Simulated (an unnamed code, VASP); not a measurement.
# Bi in two plane-wave programs, part 2 of 2

Aim: how closely do two programs agree when they are given the same cell, functional and k mesh?

VASP 6.6.1 and the unnamed code.

So far: The structure; VASP: single point, PBE.

## 3. The unnamed code: single point, PBE

Level of this step: the unnamed code beside VASP: Kohn-Sham DFT, plane waves, PBE (unnamed code).

The unnamed code runs on its default PAW (the set named soft_2) files.

The same cell, functional, mesh and smearing now go to the unnamed code, which takes its cutoff from its data sets.

input.yaml

```yaml
crystal:
  lattice:
    - [9.4916425099, 0.0, 0.0]
    - [0.3912303335, 6.5601728912, 0.0]
    - [0.0, 0.0, 24.5259993567]
  atoms:
    - { symbol: Bi, position: [0.01611, 0.26611, 0.31476801] }
    - { symbol: Bi, position: [0.51611, 0.26611, 0.31476801] }
    - { symbol: Bi, position: [0.98389, 0.73389, 0.31476801] }
    - { symbol: Bi, position: [0.48389, 0.73389, 0.31476801] }
    - { symbol: Bi, position: [0.7392153336, 0.7562685148, 0.4041094507] }
    - { symbol: Bi, position: [0.2392153336, 0.7562685148, 0.4041094507] }
    - { symbol: Bi, position: [0.7607846664, 0.2437314852, 0.4041094507] }
    - { symbol: Bi, position: [0.2607846664, 0.2437314852, 0.4041094507] }
    - { symbol: Bi, position: [0.5079145975, 0.2810473432, 0.4961054431] }
    - { symbol: Bi, position: [0.0079145975, 0.2810473432, 0.4961054431] }
    - { symbol: Bi, position: [0.4920854025, 0.7189526568, 0.4961054431] }
    - { symbol: Bi, position: [0.9920854025, 0.7189526568, 0.4961054431] }
hamiltonian:
  xc: pbe
  pseudopotentials: { kind: paw }
kpoints:
  mp_grid: { grid: [2, 3, 1] }
scf:
  occupations: { method: methfessel_paxton, width: 0.1 }
  n_extra_bands: 7
efield:
  axis: 3
  dipole_correction: true
  ramp_width: 0.04
output:
  forces: true
  eigenvalues: true
```

Started as:

```
$ dft run input.yaml --threads 4 --pin off --max-ram 9216MiB --backend cpu --events-out ev --progress --plain --runs-dir out
```

Numbers of over 12 decimals in the logs are rounded to 6 here.

Output:

```text
scf.n_extra_bands = 7 over 90 filled bands (N_el = 180.0): the run solves 97 bands
Engine: dft, aarch64-unknown-linux-gnu
Pseudopotentials: kind: paw
Pseudopotential: Bi, paw, valence charge 15, recommended cutoff 420 eV (normal), Bi.paw
Functional definition: PBE
  parameter kappa = 0.804
  parameter beta = 0.066725
  exchange = pbe_x(kappa = kappa, mu = beta*pi^2/3)
  correlation = pbe_c(beta = beta)
Crystal: 12 atoms, lattice volume = 1527.156 Å³
Basis set: ecut = 420 eV, 29805 PW (Γ), exchange–correlation on 128×90×360 points (8 copies of the dense FFT grid, shifted against one another)
Bands: 97, of which v1, the nominal top of the filled ones, is band 90 counted from 1 (89 counted from 0)
Symmetry: 4 space group operations
Space group: P2 (ITA 3), of the structure as read, at distance tolerance 1.2e-4 Å
k-points: 4 of 6
Non-local potential: Bi, projectors of the file, l = 0: 2, l = 1: 2, l = 2: 2, l = 3: 2
PAW form: soft (Blöchl's): semilocal exchange-correlation on the pseudo side does not see the compensation charge
PAW one-centre angular grid: Bi, 590 points (default); XC on 64 Gauss nodes
Initial density: superposition of atomic densities (neutral atoms: chi_scale 0, normalization atom), corrected by the library's trained network
Initial wavefunctions: pseudopotential atomic-orbital guess
Functional: x = pbe(κ = 0.804, μ = 0.219515), c = pbe(β = 0.066725)
SCF iter   1: F=—  HF=-148755.544647 eV  |F-HF|=—  |Δ(HF+E_count)|=         —  Δρ=1.32e-3  dr2=1.00e-1  ethr=1.77e-3  p=0.009 e·Å  D=1.02e-3 V/Å  ΔV_dip=-0.02 eV  dr2_dipole=4.43e-5  V_vac-E_F(+/−)=4.38/4.40 eV  ⟨swp⟩=8.0  Hψ=1598  notcnv=0
efield: sawtooth ramp at fractional position 0.8854 (placed from the atoms, in the widest stretch of the axis that holds none; the zero of the levels goes with the place), width 0.0400; the density the first Hamiltonian is built on has a dipole p = 0.009 e·Å; the dipole correction subtracts the counter field D = 1.02e-3 V/Å, which shifts the + side's vacuum level by -0.02 eV against the − side's; the planar-averaged density in the ramp window peaks in size at 2.1e-6 e/Å³
preconditioner: auto → Resta (q_TF=auto, 1.910 Å⁻¹)  ε∞=2.4  [insulator: Δε(μ)=0.294 eV  Ē_g=6.229 eV  σ=0.100 eV  W_gap=1.06  n_scr=168 (ndim 8)  ℏωp=7.4 eV  f_vac=0.656  D(μ)=-0.97/eV (n_scr^D=0)  ε∞_Penn≈2.4  vacuum switching on, ρ_ref=2.8e-3 e/Å³]
SCF iter   2: F=—  HF=-148755.530216 eV  |F-HF|=—  |Δ(HF+E_count)|=   1.44e-2  S|Δr|=    0.00e0  Δρ=6.74e-4  dr2=1.21e-2  ethr=5.57e-5  p=0.001 e·Å  D=1.21e-4 V/Å  ΔV_dip=-0.00 eV  dr2_dipole=2.14e-4  V_vac-E_F(+/−)=4.28/4.28 eV  ⟨swp⟩=3.0  Hψ=898  notcnv=0  defer=1
SCF iter   3: F=—  HF=-148755.532193 eV  |F-HF|=—  |Δ(HF+E_count)|=   1.98e-3  S|Δr|=    0.00e0  Δρ=3.57e-4  dr2=2.08e-2  ethr=6.72e-6  p=0.016 e·Å  D=1.95e-3 V/Å  ΔV_dip=-0.05 eV  dr2_dipole=6.33e-3  V_vac-E_F(+/−)=4.23/4.27 eV  ⟨swp⟩=3.0  Hψ=718  notcnv=0  defer=1
SCF iter   4: F=—  HF=-148755.534663 eV  |F-HF|=—  |Δ(HF+E_count)|=   2.47e-3  S|Δr|=    0.00e0  Δρ=3.89e-4  dr2=5.06e-2  ethr=6.72e-6  p=-0.029 e·Å  D=-3.39e-3 V/Å  ΔV_dip=0.08 eV  dr2_dipole=1.69e-2  V_vac-E_F(+/−)=4.28/4.19 eV  ⟨swp⟩=2.0  Hψ=451  notcnv=0  defer=1  recentre
SCF iter   5: F=—  HF=-148755.531453 eV  |F-HF|=—  |Δ(HF+E_count)|=   3.21e-3  S|Δr|=    0.00e0  Δρ=9.19e-5  dr2=3.79e-4  ethr=6.72e-6  p=-0.001 e·Å  D=-9.23e-5 V/Å  ΔV_dip=0.00 eV  dr2_dipole=6.72e-5  V_vac-E_F(+/−)=4.22/4.21 eV  ⟨swp⟩=2.0  Hψ=442  notcnv=0  defer=1
SCF iter   6: F=—  HF=-148755.531548 eV  |F-HF|=—  |Δ(HF+E_count)|=   9.54e-5  S|Δr|=    0.00e0  Δρ=3.61e-5  dr2=3.04e-5  ethr=2.10e-7  p=-0.003 e·Å  D=-3.44e-4 V/Å  ΔV_dip=0.01 eV  dr2_dipole=1.23e-7  V_vac-E_F(+/−)=4.21/4.20 eV  ⟨swp⟩=2.0  Hψ=486  notcnv=0  defer=1
SCF iter   7: F=—  HF=-148755.531988 eV  |F-HF|=—  |Δ(HF+E_count)|=   4.40e-4  S|Δr|=    0.00e0  Δρ=8.83e-6  dr2=1.95e-6  ethr=1.69e-8  p=-0.003 e·Å  D=-3.64e-4 V/Å  ΔV_dip=0.01 eV  dr2_dipole=1.34e-8  V_vac-E_F(+/−)=4.21/4.20 eV  ⟨swp⟩=2.0  Hψ=503  notcnv=0  defer=2
SCF iter   8: F=—  HF=-148755.531991 eV  |F-HF|=—  |Δ(HF+E_count)|=   2.90e-6  S|Δr|=    0.00e0  Δρ=2.56e-6  dr2=1.22e-7  ethr=1.09e-9  p=-0.003 e·Å  D=-3.71e-4 V/Å  ΔV_dip=0.01 eV  dr2_dipole=5.81e-9  V_vac-E_F(+/−)=4.21/4.20 eV  ⟨swp⟩=2.0  Hψ=505  notcnv=0  defer=2
SCF iter   9: F=-148755.531991 eV  HF=-148755.531991 eV  |F-HF|=9.72e-9  |Δ(HF+E_count)|=   2.49e-7  S|Δr|=    0.00e0  Δρ=5.90e-7  dr2=7.38e-9  ethr=5.56e-11  p=-0.003 e·Å  D=-3.69e-4 V/Å  ΔV_dip=0.01 eV  dr2_dipole=8.35e-12  V_vac-E_F(+/−)=4.21/4.20 eV  ⟨swp⟩=13.0  Hψ=1828  notcnv=0
SCF 1 converged in 9 iterations: F = -148755.531991 eV  dr2 = 7.38e-9
  greatest PAW one-centre occupation: 0.988 electrons in one spin orbital (limit 2), on the Bi atom at site 7 (counted from 0), in its partial waves of l = 2
SCF converged after 9 iterations
Stability not checked: this state was not tested for a lower state beside it, because cold or Methfessel-Paxton smearing, or corrected tetrahedra, fill the levels in a way that the test cannot read (fill_not_monotonic; see scf.lower_state_search)
Free energy (F): -148755.531991 eV
Harris-Foulkes:  -148755.531991 eV  (|F-HF|=9.72e-9)
Internal energy: -148755.545660 eV  (E = F + TS)
E sigma→0 (E₀):  -148755.535408 eV
Entropy (-TS):   0.013668 eV (1.139 meV/atom)
Fermi energy:    -0.392194 eV
Step filling:    the computed levels leave a gap of 0.2632 eV = 2.6 smearing widths at the electron count; against every level under it full and every level over it empty, smearing changes F+E_penalty+E_count by +3.260 meV and its σ→0 estimate by -0.157 meV
Dipole field:    D = -0.000370 V/Å  (p = -0.003123 e·Å, saw-weighted, corrected)
Work function:   Φ+ = 4.2105 eV   Φ− = 4.2015 eV
Levels:          The Fermi level and band energies are counted from a zero that moves with the ramp; work functions are not
--- Per-component energies (eV) ---
  E_band       = -3084.837508
  E_kinetic    = 3618.250056
  E_local      = -123550.442540  (includes V_loc(G=0)·N_el)
  E_nonlocal   = 6712.860492
  E_hartree    = 57643.111291
  E_xc         = -1805.194892
  E_vxc        = -1717.164678  (∫ρ·V_xc dr)
  E_paw        = -127959.247659  (= ΣΔE_a)
  E_vpaw       = -3434.563225  (= ΣTr[D̂ρ^β])
  E_aug_tail   = -0.005215  (compensation charges beyond the density's cutoff)
  E_efield     = 0.000001  (sawtooth field / dipole correction)
  E_vefield    = -0.000722  (∫n·V_field dr)
  E_ewald      = 36585.122807
  E_smearing   = 0.013668  (= −TS)
  E_closure    = 0.000000  (closes the sum)
  Σ components = -148755.531991   (vs F -148755.531991, Δ=0.00e0)
--- Forces (eV/Å), atoms counted from 1 ---
  atom   1  Bi    -0.29224727     0.61431503    -0.01883207
  atom   2  Bi    -0.29224727     0.61431503    -0.01883207
  atom   3  Bi     0.29224727    -0.61431503    -0.01883207
  atom   4  Bi     0.29224727    -0.61431503    -0.01883207
  atom   5  Bi     0.00520049     0.02601103     0.01394045
  atom   6  Bi     0.00520049     0.02601103     0.01394045
  atom   7  Bi    -0.00520049    -0.02601103     0.01394045
  atom   8  Bi    -0.00520049    -0.02601103     0.01394045
  atom   9  Bi    -0.02068861     0.02965945     0.00488707
  atom  10  Bi    -0.02068861     0.02965945     0.00488707
  atom  11  Bi     0.02068861    -0.02965945     0.00488707
  atom  12  Bi     0.02068861    -0.02965945     0.00488707
  max |Σ_I F_I| component: 1.82e-5 eV/Å
--- Band table (eV) ---
  k-point 0: bands = [... 86 lower, -1.1581, -1.1240, -0.9547, -0.7034, 0.2721, 0.3879, 0.4261, 0.8180, ... 3 higher]
  k-point 1: bands = [... 86 lower, -1.1884, -0.8665, -0.7029, -0.5596, -0.2455, -0.2376, 0.2950, 0.4105, ... 3 higher]
  k-point 2: bands = [... 86 lower, -1.4472, -1.4472, -0.9640, -0.9640, 0.5695, 0.5695, 0.8685, 0.8685, ... 3 higher]
  k-point 3: bands = [... 86 lower, -1.0301, -1.0106, -0.7138, -0.5087, -0.0306, 0.0189, 0.3465, 0.4456, ... 3 higher]
```

The job ended after 13 s (4 threads of Arm Neoverse V2, shared host; peak memory 2.6 GiB).

In the SCF lines HF is the Harris–Foulkes energy and dr2 the Hartree energy of the density residual, in eV; the loop may stop once dr2 is under the threshold and the program's other checks hold. Hψ counts applications of the Hamiltonian.

## 4. Comparison

Known differences besides the PAW data sets themselves: the cutoff is 420 eV in the unnamed code and 400 eV in VASP (PREC = Normal, projectors in real space); VASP leaves aspherical gradient terms in its spheres out (LASPH is not set), the unnamed code keeps them. Total energies have different zeros and are not compared.

The two programs side by side:

```csv
quantity,unnamed code,VASP,difference
gap on the k mesh (eV),0.263,0.261,+0.002
```

Forces on 10 of the 12 atoms, picked by the larger force of the two programs (eV/Å; atoms numbered as in POSCAR):

```csv
atom,"unnamed code x, y, z","VASP x, y, z"
Bi1,"-0.292, 0.614, -0.019","-0.301, 0.607, -0.016"
Bi2,"-0.292, 0.614, -0.019","-0.301, 0.607, -0.016"
Bi3,"0.292, -0.614, -0.019","0.301, -0.607, -0.016"
Bi4,"0.292, -0.614, -0.019","0.301, -0.607, -0.016"
Bi6,"0.005, 0.026, 0.014","0.015, 0.019, 0.017"
Bi8,"-0.005, -0.026, 0.014","-0.015, -0.019, 0.017"
Bi9,"-0.021, 0.030, 0.005","-0.012, 0.012, -0.001"
Bi10,"-0.021, 0.030, 0.005","-0.012, 0.012, -0.001"
Bi11,"0.021, -0.030, 0.005","0.012, -0.012, -0.001"
Bi12,"0.021, -0.030, 0.005","0.012, -0.012, -0.001"
```

The forces differ by 8.8 meV/Å r.m.s., which is 3.9 % of the r.m.s. force of 0.23 eV/Å (both taken over all components).

## 5. Summary of results

| Property | Result |
| --- | --- |
| r.m.s. force difference (single point, PBE) | 3.9 % of the r.m.s. force |

In words: The r.m.s. force difference is 3.9 % of the r.m.s. force (single point, PBE), beyond the 3 % picked in this series as the mark of a large difference. Differences of this kind measure data sets and numerical settings, not the functional's error against experiment.

[Lines on the potential files, build, host, timing and source positions are cut from VASP's logs without a mark.]

[Logs are printed without paths, hosts, clocks, repeated set-up lines and the standing remarks that a program may print on its own settings, such as how far it seeks lower states.]

[Hosts, paths, dates, database ids (printed as entryN), source tags and the programs' standing remarks are cut or masked in the printed files.]
